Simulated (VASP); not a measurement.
# BaAlSiH (P3m1) in VASP: a series of runs, part 2 of 3

VASP 6.6.1. Earlier steps stand in the parts before.

## 3. Single point, LDA (strain -0.1125 x Voigt [1, 1, 0, 0, 0, 0], atoms carried along)

File INCAR:

```
PREC = Accurate ; ENCUT = 520
EDIFF = 1E-6 ; ISMEAR = 0
SIGMA = 0.05 ; LREAL = False
LASPH = True ; NELM = 100
ALGO = Normal ; ISIF = 2
LWAVE = False ; LCHARG = False
GGA = CA ; NBANDS = 17
```

File KPOINTS:

```
Automatic mesh
0
Gamma
  9 9 6
```

File POSCAR:

```
BaAlSiH
1.0
    3.8466269243      0.0000000000      0.0000000000
   -1.9233134622      3.3312766354      0.0000000000
    0.0000000000      0.0000000000      5.2625520000
Ba Al Si H
1 1 1 1
Direct
    1.0000000000      0.0000000000      0.0004360000
    0.6666666667      0.3333333333      0.4652480000
    0.3333333333      0.6666666667      0.5423070000
    0.6666666667      0.3333333333      0.1349100000
```

Potentials or basis: VASP PAW LDA potentials, release 64 (Ba_sv, Al, Si, H).

Run with:

```sh
$ cat potpaw_LDA.64/Ba_sv/POTCAR potpaw_LDA.64/Al/POTCAR potpaw_LDA.64/Si/POTCAR potpaw_LDA.64/H/POTCAR > POTCAR
$ mpirun -np 1 vasp_std > vasp.out
```

OUTCAR:

```text
PREC = Accurate
   ENCUT = 520
   EDIFF = 1E-6
   ISMEAR = 0
   LREAL = False
   LASPH = True
   NELM = 100
   ISIF = 2
   GGA = CA

 ion  position               nearest neighbor table
   1  0.000  0.000  0.000-   4 2.33   4 2.33   4 2.33   3 3.28   3 3.28   3 3.28   2 3.30   2 3.30
                             2 3.30   2 3.59   2 3.59   2 3.59   3 3.61   3 3.61   3 3.61
   2  0.667  0.333  0.465-   4 1.74   3 2.26   3 2.26   3 2.26   1 3.30   1 3.30   1 3.30   1 3.59
                             1 3.59   1 3.59
   3  0.333  0.667  0.542-   2 2.26   2 2.26   2 2.26   1 3.28   1 3.28   1 3.28   1 3.61   1 3.61
                             1 3.61
   4  0.667  0.333  0.135-   2 1.74   1 2.33   1 2.33   1 2.33

  LATTYP: Found a hexagonal cell.
 ALAT       =     3.8466269243
 C/A-ratio  =     1.3680952438

  Lattice vectors:

 A1 = (   3.8466269243,   0.0000000000,   0.0000000000)
 A2 = (  -1.9233134622,   3.3312766354,   0.0000000000)
 A3 = (   0.0000000000,   0.0000000000,   5.2625520000)

Analysis of symmetry for initial positions (statically):
=====================================================================
 Subroutine PRICEL returns:
 Original cell was already a primitive cell.

 Routine SETGRP: Setting up the symmetry group for a
 hexagonal supercell.

 Subroutine GETGRP returns: Found  6 space group operations
 (whereof  6 operations were pure point group operations)
 out of a pool of 24 trial point group operations.

The static configuration has the point symmetry C_3v.

Analysis of symmetry for dynamics (positions and initial velocities):
=====================================================================
 Subroutine PRICEL returns:
 Original cell was already a primitive cell.

 Routine SETGRP: Setting up the symmetry group for a
 hexagonal supercell.

 Subroutine GETGRP returns: Found  6 space group operations
 (whereof  6 operations were pure point group operations)
 out of a pool of 24 trial point group operations.

The dynamic configuration has the point symmetry C_3v.

 Subroutine INISYM returns: Found  6 space group operations
 (whereof  6 operations are pure point group operations),
 and found     1 'primitive' translations

----------------------------------------------------------------------------------------

                                     Primitive cell

  volume of cell :      67.4353

  direct lattice vectors                    reciprocal lattice vectors
     3.846626924  0.000000000  0.000000000     0.259968024  0.150092609  0.000000000
    -1.923313462  3.331276635  0.000000000     0.000000000  0.300185217  0.000000000
     0.000000000  0.000000000  5.262552000     0.000000000  0.000000000  0.190021875

  length of vectors
     3.846626924  3.846626924  5.262552000     0.300185217  0.300185217  0.190021875

  position of ions in fractional coordinates (direct lattice)
     0.000000000  0.000000000  0.000436000
     0.666666667  0.333333333  0.465248000
     0.333333333  0.666666667  0.542307000
     0.666666667  0.333333333  0.134910000

  ion indices of the primitive-cell ions
   primitive index   ion index
                 1           1
                 2           2
                 3           3
                 4           4

----------------------------------------------------------------------------------------

 KPOINTS: Automatic mesh

Automatic generation of k-mesh.
[... 23 lines left out ...]
  0.000000  0.000000  0.000000      1.000000
  0.111111  0.000000  0.000000      6.000000
  0.222222  0.000000  0.000000      6.000000
  0.333333  0.000000  0.000000      6.000000
  0.444444  0.000000  0.000000      6.000000
  0.111111  0.111111  0.000000      6.000000
[... 16 lines left out ...]
  0.222222  0.111111  0.166667     12.000000
 -0.111111  0.333333  0.166667     12.000000
 [... further k-points ...]
   k-points           NKPTS =     62   k-points in BZ     NKDIM =     62   number of bands    NBANDS=     17
   number of dos      NEDOS =    301   number of ions     NIONS =      4
   total plane-waves  NPLWV =  36000
   dimension x,y,z NGX =    30 NGY =   30 NGZ =   40
   dimension x,y,z NGXF=    60 NGYF=   60 NGZF=   80
   ions per type =               1   1   1   1
   NGX,Y,Z   is equivalent  to a cutoff of  12.97, 12.97, 12.64 a.u.
   NGXF,Y,Z  is equivalent  to a cutoff of  25.93, 25.93, 25.27 a.u.
 SYSTEM =  unknown system
   PREC   = accura    normal or accurate (medium, high low for compatibility)
   ISTART =      0    job   : 0-new  1-cont  2-samecut
   ICHARG =      2    charge: 1-file 2-atom 10-const
   ISPIN  =      1    spin polarized calculation?
   LNONCOLLINEAR =      F non collinear calculations
   LSORBIT =      F    spin-orbit coupling
   LASPH  =      T    aspherical Exc in radial PAW
   ENCUT  =  520.0 eV  38.22 Ry    6.18 a.u.   7.15  7.15  9.78*2*pi/ulx,y,z
   NELM   =    100;   NELMIN=  2; NELMDL= -5     # of ELM steps
   EDIFF  = 0.1E-05   stopping-criterion for ELM
   LREAL  =      F    real-space projection
   EDIFFG = 0.1E-04   stopping-criterion for IOM
   NSW    =      0    number of steps for IOM
   IBRION =     -1    ionic relax: 0-MD 1-quasi-New 2-CG
   NFREE  =      0    steps in history (QN), initial steepest desc. (CG)
   ISIF   =      2    stress and relaxation
   ISYM   =      2    0-nonsym 1-usesym 2-fastsym
   POTIM  = 0.5000    time-step for ionic-motion
   TEBEG  =    0.0;   TEEND  =   0.0 temperature during run
   PSTRESS=    0.0 pullay stress
   NELECT =      18.0000    total number of electrons
   NUPDOWN=      -1.0000    fix difference up-down
   EMIN   =  10.00;   EMAX   =-10.00  energy-range for DOS
   EFERMI =   0.00;   METHOD = LEGACY
   ISMEAR =     0;   SIGMA  =   0.05  broadening in eV -4-tet -1-fermi 0-gaus
   EFERMI_NEDOS =   21; number of points for ismear=-14 and -15
   IALGO  =     38    algorithm
   IMIX   =      4    mixing-type and parameters
     AMIX     =   0.40;   BMIX     =  1.00
     AMIX_MAG =   1.60;   BMIX_MAG =  1.00
  volume/ion in A,a.u.               =      16.86       113.77
  Fermi-wavevector in a.u.,A,eV,Ry     =   1.054071  1.991906 15.116972  1.111066
  Thomas-Fermi vector in A             =   2.189217
   LORBIT       =      0    0 simple, 1 ext, 2 COOP (PROOUT), +10 PAW based schemes
   GGA     = CA    functional components
   LHFCALC =     F    Hartree Fock is set to
   AEXX    =    0.0000 exact exchange contribution
   IVDW    =     0    specifies the selected vdW correction
   LEPSILON=     F    determine dielectric tensor
   LRPA    =     F    only Hartree local field effects (RPA)
 non-spin polarized calculation
 Gauss-broadening in eV      SIGMA  =   0.05
  energy-cutoff  :      520.00
  volume of cell :       67.44
 maximum number of plane-waves:      1836
 NGX is ok and might be reduce to    30
   NGX = 15   NGY = 15   NGZ = 19

 number of electron      18.0000002 magnetization

 Free energy of the ion-electron system (eV)
  ---------------------------------------------------
  ext. energy  EPLUGINS =         0.00000000
  ---------------------------------------------------
  free energy    TOTEN  =       -16.80325270 eV

  energy without entropy =      -16.80325270  energy(sigma->0) =      -16.80325270

 E-fermi :   5.7177     XC(G=0): -10.2628

 val. band max:        5.5426151000   @ k =   0.0000   0.0000   0.5000
 cond. band min:       5.9004324266   @ k =   0.4444   0.1111   0.0000
 fundamental gap:      0.3578173266
 Fermi energy:         5.7177402802

 k-point     1 :       0.0000    0.0000    0.0000
  band No.  band energies     occupation
      1     -21.9084      2.00000
      2      -7.5752      2.00000
      3      -6.5813      2.00000
      4      -6.5813      2.00000
      5      -4.5628      2.00000
      6       0.9887      2.00000
[... 457 lines left out ...]
      4      -6.8909      2.00000
      5      -3.1440      2.00000
      6       0.4506      2.00000
[... 9 lines left out ...]
     16      12.0649      0.00000
     17      13.6515      0.00000

 [... further k-points ...]
[... 5 lines left out ...]
  --------------------------------------------------------------------------------------
  -------------------------------------------------------------------------------------
  Total       10.9695801     10.9695801      1.8669635     -0.0000000     -0.0000000      0.0000000
  in kB      260.6234085    260.6234085     44.3567015     -0.0000000     -0.0000000      0.0000000
  external PRESSURE =     188.5345061 kB  Pullay stress =       0.0000000 kB

 VOLUME and BASIS-vectors are now :
 -----------------------------------------------------------------------------
  energy-cutoff  :      520.00
  volume of cell :       67.44
      direct lattice vectors                 reciprocal lattice vectors
     3.846626924  0.000000000  0.000000000     0.259968024  0.150092609  0.000000000
    -1.923313462  3.331276635  0.000000000     0.000000000  0.300185217  0.000000000
     0.000000000  0.000000000  5.262552000     0.000000000  0.000000000  0.190021875

 POSITION                                       TOTAL-FORCE (eV/Angst)
 -----------------------------------------------------------------------------------
      0.00000      0.00000      0.00229        -0.000000      0.000000     -0.057021
      1.92331      1.11043      2.44839         0.000000      0.000000     -0.423768
     -0.00000      2.22085      2.85392         0.000000     -0.000000      0.316170
      1.92331      1.11043      0.70997        -0.000000      0.000000      0.164619
 -----------------------------------------------------------------------------------
    total drift:                                0.000000     -0.000000      0.000171

  FREE ENERGIE OF THE ION-ELECTRON SYSTEM (eV)
  ---------------------------------------------------
  free  energy   TOTEN  =       -16.8032526988 eV

  energy  without entropy=      -16.8032526977  energy(sigma->0) =      -16.80325270
```

stdout:

```text
POSCAR found type information on POSCAR BaAlSiH
 POSCAR found :  4 types and       4 ions
 scaLAPACK will be used
 LDA part: xc-table for (Slater(with rela. corr.)+CA(PZ))
 , standard interpolation
 POSCAR, INCAR and KPOINTS ok, starting setup
 FFT: planning ... GRIDC
 FFT: planning ... GRID_SOFT
 FFT: planning ... GRID
 WAVECAR not read
 entering main loop
```

Wall time 50 s (1 thread of Intel Xeon Platinum 8488C (Sapphire Rapids), shared host); peak memory 0.21 GiB.

What came out:

```
Free energy            : -16.8033 eV
Pressure               : 18.9 GPa
Largest force          : 0.424 eV/Å
Band gap on the k mesh : 0.36 eV, indirect (least direct gap 1.65 eV)
```

Forces in eV/Å, atoms in the order of the input:
```
Ba   0.000  0.000 -0.057
Al   0.000  0.000 -0.424
Si   0.000  0.000  0.316
H    0.000  0.000  0.165
```

Stress tensor (GPa, compression positive):
```
26.06  0.00  0.00
 0.00 26.06  0.00
 0.00  0.00  4.44
```

Levels at points of the mesh, in eV from the valence-band top:
| k point | band 5 | band 6 | band 7 | band 8 | band 9 | band 10 | band 11 | band 12 | band 13 | band 14 |
| --- | --- | --- | --- | --- | --- | --- | --- | --- | --- | --- |
| (0.00, 0.00, 0.00) | -10.11 | -4.55 | -1.54 | -0.38 | -0.38 | 2.26 | 3.23 | 3.23 | 4.09 | 4.09 |
| (0.00, 0.00, 0.50) | -8.72 | -5.82 | -0.86 | 0.00 | 0.00 | 1.97 | 1.98 | 1.98 | 2.55 | 2.55 |

Caveat: so large a pressure means that the cell lies far from this level's equilibrium, or that cutoff or potentials fall short; spin-orbit coupling is left out, which moves the levels of the heavy elements; an odd mesh through Γ misses points on the zone boundary, where band edges often lie.

(Part 2 of 3 ends here.)
